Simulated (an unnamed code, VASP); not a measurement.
## CaF2 (Fluorite): VASP beside the unnamed code

Wanted: the spread between two codes on one cell, functional and k mesh. The cell is taken from a series of runs on this material, whose earlier steps may have relaxed, scaled, displaced or heated it; both programs get it as it stands.

Main program and level: unnamed code; plane waves, with VASP 6.6.1 beside it; zone-centre phonons at r2SCAN.

### 1. The structure

It takes space group Fm-3m (No. 225, cubic). Conventional cell: a = 5.451 Å, b = 5.451 Å, c = 5.451 Å, α = 90.00°, β = 90.00°, γ = 90.00°. Nearest to Ca lie 8 F at 2.36 Å. F has 4 Ca at 2.36 Å nearest. Farther neighbours and most contacts between anions are not listed.

As a file:

```xyz
3
Lattice="0.0000 2.7257 2.7257 2.7257 0.0000 2.7257 2.7257 2.7257 0.0000" Properties=species:S:1:pos:R:3 pbc="T T T"
Ca    0.0000    0.0000    0.0000
F     4.0885    4.0885    4.0885
F     1.3628    1.3628    1.3628
```

### 2. VASP: zone-centre phonons, r2SCAN

Second derivatives magnify differences that forces hide, and they need a tight electronic threshold.

Lines of VASP's logs that name or quote its potential files are left out.

File INCAR:

```
SYSTEM = CaF2
PREC = Accurate
ENCUT = 790
EDIFF = 1E-08
NELM = 100
ISMEAR = 0
SIGMA = 0.03
LREAL = .FALSE.
ALGO = Normal
METAGGA = R2SCAN
LASPH = .TRUE.
NBANDS = 18
LORBIT = 11
LWAVE = .FALSE.
LCHARG = .FALSE.
KPAR = 2
ISIF = 2
IBRION = 6
NFREE = 2
POTIM = 0.015
NSW = 1
```

File POSCAR:

```
CaF2
1.0
    0.0000000000      2.7256848952      2.7256848952
    2.7256848952      0.0000000000      2.7256848952
    2.7256848952      2.7256848952      0.0000000000
Ca F
1 2
Direct
    0.0000000000      0.0000000000      0.0000000000
    0.7500000000      0.7500000000      0.7500000000
    0.2500000000      0.2500000000      0.2500000000
```

File KPOINTS:

```
Automatic mesh
0
Gamma
8 8 8
0 0 0
```

The projector-augmented-wave data sets are Ca_sv_GW and F_GW (PBE family, release 64).

Command:

```console
mpirun -np 2 vasp_std
```

Numbers of over 12 decimals in the logs are rounded to 6 here.

The log of the run:

```text
[banner, memory and clock lines left out]
running    2 mpi-ranks, on    1 nodes
 distrk:  each k-point on    1 cores,    2 groups
 distr:  one band on    1 cores,    1 groups

 POSCAR found type information on POSCAR CaF
 POSCAR found :  2 types and       3 ions
|                                                                             |
|               ----> ADVICE to this user running VASP <----                  |
|                                                                             |
|     You enforced a specific xc type in the INCAR file but a different       |
|     [... a line on the potential file left out ...]
|     I HOPE YOU KNOW WHAT YOU ARE DOING!                                     |
|                                                                             |

 LDA part: xc-table for (None), standard interpolation
 POSCAR, INCAR and KPOINTS ok, starting setup
 FFT: planning ... GRIDC
 FFT: planning ... GRID_SOFT
 FFT: planning ... GRID
 WAVECAR not read
 entering main loop
       N       E                     dE             d eps       ncg     rms          rms(c)
DAV:   1     0.379536858248E+03    0.37954E+03   -0.15846E+04  1044   0.190E+03
DAV:   2     0.268101524024E+01   -0.37686E+03   -0.36214E+03  1424   0.564E+02
DAV:   3    -0.430132165632E+02   -0.45694E+02   -0.40950E+02  1608   0.200E+02
DAV:   4    -0.441830956549E+02   -0.11699E+01   -0.11673E+01  1640   0.367E+01
DAV:   5    -0.441986155273E+02   -0.15520E-01   -0.15515E-01  1648   0.356E+00    0.107E+01
DAV:   6    -0.310820463901E+02    0.13117E+02   -0.55424E+00  1702   0.285E+01    0.754E+00
DAV:   7    -0.309316647381E+02    0.15038E+00   -0.18070E+00  1784   0.111E+01    0.640E+00
DAV:   8    -0.312216803272E+02   -0.29002E+00   -0.22504E+00  1364   0.136E+01    0.495E+00
DAV:   9    -0.309563246796E+02    0.26536E+00   -0.80892E-01  1508   0.781E+00    0.114E+00
DAV:  10    -0.309438488777E+02    0.12476E-01   -0.80396E-02  1338   0.219E+00    0.486E-01
DAV:  11    -0.309439288445E+02   -0.79967E-04   -0.18401E-03  1594   0.455E-01    0.515E-01
DAV:  12    -0.309444487171E+02   -0.51987E-03   -0.69826E-04  1660   0.209E-01    0.526E-01
DAV:  13    -0.309462079531E+02   -0.17592E-02   -0.41739E-03  1694   0.527E-01    0.775E-01
DAV:  14    -0.309464083587E+02   -0.20041E-03   -0.20059E-04  1740   0.135E-01    0.855E-01
[...]
DAV:  18    -0.309459350860E+02    0.49790E-03   -0.19636E-04  1790   0.127E-01    0.731E-01
DAV:  19    -0.309446564601E+02    0.12786E-02   -0.23265E-03  1774   0.434E-01    0.404E-01
DAV:  20    -0.309441586483E+02    0.49781E-03   -0.12294E-03  1798   0.310E-01    0.158E-01
DAV:  21    -0.309440669596E+02    0.91689E-04   -0.25456E-04  1814   0.141E-01    0.453E-02
DAV:  22    -0.309440556856E+02    0.11274E-04   -0.33819E-05  1776   0.513E-02    0.126E-02
DAV:  23    -0.309440550297E+02    0.65586E-06   -0.20281E-06  1762   0.128E-02    0.371E-03
DAV:  24    -0.309440550546E+02   -0.24861E-07   -0.19248E-07  1762   0.412E-03    0.117E-03
DAV:  25    -0.309440550535E+02    0.10996E-08   -0.26744E-08  1240   0.168E-03
   1 F= -.30944055E+02 E0= -.30944055E+02  d E =-.207413E-13
[...]
2 F= -.30943535E+02 E0= -.30943535E+02  d E =-.198137E-13
[...]
3 F= -.30943535E+02 E0= -.30943535E+02  d E =-.201372E-13
[...]
4 F= -.30943515E+02 E0= -.30943515E+02  d E =-.266533E-13
 Finite differences progress:
  Degree of freedom:   2/  2
  Displacement:        1/  2
  Total:               3/  4
 bond charge predicted
       N       E                     dE             d eps       ncg     rms          rms(c)
DAV:   1    -0.309464991898E+02   -0.29838E-02   -0.59408E+00  3420   0.183E+01    0.242E-01
DAV:   2    -0.309438966725E+02    0.26025E-02   -0.69264E-02  4832   0.305E+00    0.141E-01
DAV:   3    -0.309435838802E+02    0.31279E-03   -0.85605E-04  4486   0.306E-01    0.753E-02
DAV:   4    -0.309435028694E+02    0.81011E-04   -0.47713E-04  4322   0.222E-01    0.144E-02
DAV:   5    -0.309435153762E+02   -0.12507E-04   -0.78783E-05  4076   0.759E-02    0.119E-02
DAV:   6    -0.309435154636E+02   -0.87382E-07   -0.15845E-06  4990   0.160E-02    0.557E-03
DAV:   7    -0.309435153295E+02    0.13405E-06   -0.11037E-06  3690   0.128E-02    0.120E-03
DAV:   8    -0.309435153573E+02   -0.27756E-07   -0.21242E-07  4112   0.431E-03    0.105E-03
DAV:   9    -0.309435153576E+02   -0.25875E-09   -0.12809E-08  3126   0.132E-03
   5 F= -.30943515E+02 E0= -.30943515E+02  d E =-.265225E-13
 Finite differences progress:
  Degree of freedom:   2/  2
  Displacement:        2/  2
  Total:               4/  4
```

OUTCAR, selected parts (step 2):

```text
ion  position               nearest neighbor table
   1  0.000  0.000  0.000-   2 2.36   2 2.36   2 2.36   3 2.36   3 2.36   3 2.36   3 2.36   2 2.36

  LATTYP: Found a face centered cubic cell.
 ALAT       =     5.4513697904

 Subroutine GETGRP returns: Found 48 space group operations
 (whereof 48 operations were pure point group operations)

The static configuration has the point symmetry O_h .

 Found     29 irreducible k-points:

   k-points           NKPTS =     29   k-points in BZ     NKDIM =     29   number of bands    NBANDS=     18

   dimension x,y,z NGX =    36 NGY =   36 NGZ =   36
   dimension x,y,z NGXF=    72 NGYF=   72 NGZF=   72

   ENCUT  =  790.0 eV  58.06 Ry    7.62 a.u.   8.83  8.83  8.83*2*pi/ulx,y,z

   NELECT =      24.0000    total number of electrons

 k-points in reciprocal lattice and weights: Automatic mesh
   0.00000000  0.00000000  0.00000000       0.002
   0.12500000  0.00000000  0.00000000       0.016
   0.25000000  0.00000000  0.00000000       0.016
   0.37500000  0.00000000  0.00000000       0.016
   0.50000000  0.00000000  0.00000000       0.008
   0.12500000  0.12500000  0.00000000       0.012
   0.25000000  0.12500000  0.00000000       0.047
   0.37500000  0.12500000  0.00000000       0.047
   0.50000000  0.12500000  0.00000000       0.047
[...]
-0.37500000  0.50000000  0.12500000       0.023
  -0.25000000  0.50000000  0.25000000       0.012

 average (electrostatic) potential at core
       1 -98.4244       2-115.0318       3-115.0317

 E-fermi :   0.5979

 k-point     1 :       0.0000    0.0000    0.0000
  band No.  band energies     occupation
    ...
      8      -1.6576      2.00000
      9      -1.6494      2.00000
     10       0.1926      2.00000
     11       0.1959      2.00000
     12       0.1982      2.00000
     13       8.4445      0.00000
     14      10.4688      0.00000
     15      10.4690      0.00000
     16      12.6441      0.00000
     17      12.6661      0.00000
    ...

 k-point     2 :       0.1250    0.0000    0.0000
  band No.  band energies     occupation
    ...
      8      -1.5863      2.00000
      9      -1.5263      2.00000
     10       0.0202      2.00000
     11       0.1250      2.00000
     12       0.1272      2.00000
     13       8.8414      0.00000
     14      10.4954      0.00000
     15      10.4997      0.00000
     16      12.4973      0.00000
     17      12.6203      0.00000
    ...

 k-point     3 :       0.2500    0.0000    0.0000
  band No.  band energies     occupation
    ...
      8      -1.4059      2.00000
      9      -1.2313      2.00000
     10      -0.3477      2.00000
     11      -0.0550      2.00000
     12      -0.0526      2.00000
     13       9.7468      0.00000
     14      10.5604      0.00000
     15      10.5736      0.00000
     16      12.2429      0.00000
     17      12.5254      0.00000
    ...

  Total       -0.3063568     -0.3076626     -0.3076626      0.0000000     -0.0391918      0.0000000
  in kB      -12.1193997    -12.1710587    -12.1710587      0.0000000     -1.5504173      0.0000000
  external PRESSURE =     -12.1538391 kB  Pullay stress =       0.0000000 kB

  energy-cutoff  :      790.00
  volume of cell :       40.50
      direct lattice vectors                 reciprocal lattice vectors
     0.000000000  2.725684895  2.725684895    -0.183440133  0.183440133  0.183440133
     2.725684895  0.000000000  2.725684895     0.183440133 -0.183440133  0.183440133
     2.725684895  2.725684895  0.000000000     0.183440133  0.183440133 -0.183440133

 POSITION                                       TOTAL-FORCE (eV/Angst)
 -----------------------------------------------------------------------------------
      0.00000      0.00000      0.00000        -0.035037      0.000000      0.000000
      4.07353      4.08853      4.08853         0.072808     -0.000000     -0.000000
      1.36284      1.36284      1.36284        -0.037771     -0.000000     -0.000000
 -----------------------------------------------------------------------------------
    total drift:                               -0.000657     -0.000000     -0.000001

  FREE ENERGIE OF THE ION-ELECTRON SYSTEM (eV)
  ---------------------------------------------------
  free  energy   TOTEN  =       -30.9435153576 eV

  energy  without entropy=      -30.9435153576  energy(sigma->0) =      -30.94351536

 Eigenvectors and eigenvalues of the dynamical matrix
 ----------------------------------------------------

   1 f  =    9.722636 THz    61.089125 2PiTHz  324.312237 cm-1    40.209575 meV
             X         Y         Z           dx          dy          dz
      0.000000  0.000000  0.000000     0.000000   -0.000000   -0.000000
      4.088527  4.088527  4.088527    -0.703194    0.065975    0.034144
      1.362842  1.362842  1.362842     0.703194   -0.065975   -0.034144

   2 f  =    9.722636 THz    61.089125 2PiTHz  324.312237 cm-1    40.209575 meV
             X         Y         Z           dx          dy          dz
      0.000000  0.000000  0.000000     0.000000    0.000000    0.000000
      4.088527  4.088527  4.088527    -0.065075   -0.703829    0.019757
      1.362842  1.362842  1.362842     0.065075    0.703829   -0.019757

   3 f  =    9.722636 THz    61.089125 2PiTHz  324.312237 cm-1    40.209575 meV
             X         Y         Z           dx          dy          dz
      0.000000  0.000000  0.000000    -0.000000   -0.000000   -0.000000
      4.088527  4.088527  4.088527     0.035830    0.016506    0.706006
      1.362842  1.362842  1.362842    -0.035830   -0.016506   -0.706006

   4 f  =    7.636675 THz    47.982644 2PiTHz  254.732060 cm-1    31.582736 meV
             X         Y         Z           dx          dy          dz
      0.000000  0.000000  0.000000    -0.618530    0.138264   -0.290578
      4.088527  4.088527  4.088527     0.449670   -0.100518    0.211250
      1.362842  1.362842  1.362842     0.449670   -0.100518    0.211250

   5 f  =    7.636675 THz    47.982644 2PiTHz  254.732060 cm-1    31.582736 meV
             X         Y         Z           dx          dy          dz
      0.000000  0.000000  0.000000    -0.036919   -0.655925   -0.233519
      4.088527  4.088527  4.088527     0.026840    0.476857    0.169768
      1.362842  1.362842  1.362842     0.026840    0.476857    0.169768

   6 f  =    7.636675 THz    47.982644 2PiTHz  254.732060 cm-1    31.582736 meV
             X         Y         Z           dx          dy          dz
      0.000000  0.000000  0.000000     0.319671    0.191774   -0.589207
      4.088527  4.088527  4.088527    -0.232400   -0.139419    0.428353
      1.362842  1.362842  1.362842    -0.232400   -0.139419    0.428353

   7 f/i=    0.004081 THz     0.025644 2PiTHz    0.136140 cm-1     0.016879 meV
             X         Y         Z           dx          dy          dz
      0.000000  0.000000  0.000000     0.463083   -0.517519   -0.177754
      4.088527  4.088527  4.088527     0.318489   -0.355929   -0.122252
      1.362842  1.362842  1.362842     0.318489   -0.355929   -0.122252

   8 f/i=    0.004081 THz     0.025644 2PiTHz    0.136140 cm-1     0.016879 meV
             X         Y         Z           dx          dy          dz
      0.000000  0.000000  0.000000    -0.036327    0.203275   -0.686460
      4.088527  4.088527  4.088527    -0.024984    0.139804   -0.472119
      1.362842  1.362842  1.362842    -0.024984    0.139804   -0.472119

   9 f/i=    0.004081 THz     0.025644 2PiTHz    0.136140 cm-1     0.016879 meV
             X         Y         Z           dx          dy          dz
      0.000000  0.000000  0.000000     0.545988    0.452461    0.105090
      4.088527  4.088527  4.088527     0.375508    0.311185    0.072277
      1.362842  1.362842  1.362842     0.375508    0.311185    0.072277

 ELASTIC MODULI CONTR FROM IONIC RELAXATION (kBar)
 Direction    XX          YY          ZZ          XY          YZ          ZX
 --------------------------------------------------------------------------------
 XX          -0.0000     -0.0000     -0.0000      0.0000      0.0000      0.0000
 YY          -0.0000     -0.0000     -0.0000      0.0000      0.0000      0.0000
 ZZ          -0.0000     -0.0000     -0.0000      0.0000      0.0000      0.0000
 XY           0.0000      0.0000      0.0000    -73.4763      0.0000     -0.0000
 YZ           0.0000      0.0000      0.0000      0.0000    -73.4763      0.0000
 ZX           0.0000      0.0000      0.0000     -0.0000      0.0000    -73.4763
 --------------------------------------------------------------------------------

 total charge
# of ion       s       p       d       tot
------------------------------------------
    1        2.071   5.955   0.219   8.245
    2        1.670   4.202   0.000   5.872
    3        1.670   4.202   0.000   5.872
--------------------------------------------------
tot          5.411  14.359   0.219  19.989

[... 3 further parts left out ...]
```

CONTCAR:

```
CaF2
   1.00000000000000
     0.0000000000000000    2.7256848952000001    2.7256848952000001
     2.7256848952000001    0.0000000000000000    2.7256848952000001
     2.7256848952000001    2.7256848952000001    0.0000000000000000
  Ca              F
     1     2
Direct
     0.0000000000000000    0.0000000000000000    0.0000000000000000
     0.7527516019966974    0.7472483980033028    0.7472483980033028
     0.2500000000000000    0.2500000000000000    0.2500000000000000
```

The last energy, forces, stress and levels in OUTCAR belong to the last displaced cell, not to the cell of POSCAR. The PAW data sets were made with PBE, which is usual practice but a small mismatch for other functionals.

[end of part 1 of 2]

[Lines on the potential files, build, host, timing and source positions are cut from VASP's logs without a mark.]

[Logs are printed without paths, hosts, clocks, repeated set-up lines and the standing remarks that a program may print on its own settings, such as how far it seeks lower states.]

[Hosts, paths, dates, database ids (printed as entryN), source tags and the programs' standing remarks are cut or masked in the printed files.]
